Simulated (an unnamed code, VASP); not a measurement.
# Two plane-wave programs on NiTeSe

```
CELL_PARAMETERS angstrom
3.69661 0.00000 0.00000
-1.84830 3.20136 0.00000
0.00000 0.00000 4.90714
ATOMIC_POSITIONS crystal
Ni 0.00000 0.00000 0.01445
Te 0.66667 0.33333 0.73855
Se 0.33333 0.66667 0.24700
```

Alike in both runs: task single point; functional PBEsol; k mesh 15 × 15 × 10; occupations gaussian, width 0.1 eV; no spin polarisation.

```csv
,VASP,unnamed code
version,VASP 6.6.1,unnamed code
potentials or method,"VASP PAW PBE potentials, release 64 (Ni, Te, Se), cutoff 520 eV","scalar-relativistic, plane waves, PAW"
valence electrons in the cell,22,50
```

```csv
,VASP,unnamed code,unnamed code less VASP
gap on the k mesh at the Fermi level (eV),none,none,-
pressure (GPa),0.1,0.0,-0.12
"traceless stress, the component that is largest in VASP (GPa)",-0.06,0.01,+0.069
rms of the force components (eV/Å),0.009,0.003,-0.0057
```

VASP's potentials were made for PBE, not for PBEsol. Atom by atom the forces differ by 0.012 eV/Å (rms over components). A gap of «none» marks a metal or a gap that the smearing closes. With one functional, cell and mesh, what is left measures potentials, basis and numerics. VASP's potentials hold 22 valence electrons a cell and the unnamed code's 50, so a difference there can come from the potentials and not from the codes.

Neither program's run includes spin-orbit coupling.

Cost of the runs:

|  | VASP | unnamed code |
| --- | --- | --- |
| wall time | not given | 27 s |
| run on | 1 core | 1 thread |
| processor | Intel Xeon 6975P-C | not recorded |
| launch command | `mpirun -np 1 vasp_std > vasp.out` | `dft run input.yaml --threads 1 --pin off --max-ram 1331MiB --backend cpu --events-out ev --progress --plain --runs-dir out` |

Each run was timed once on a host shared with other jobs, which can slow it. A run may also have computed things that aren't shown. The unnamed code was a development build. These times show the scale of the cost.
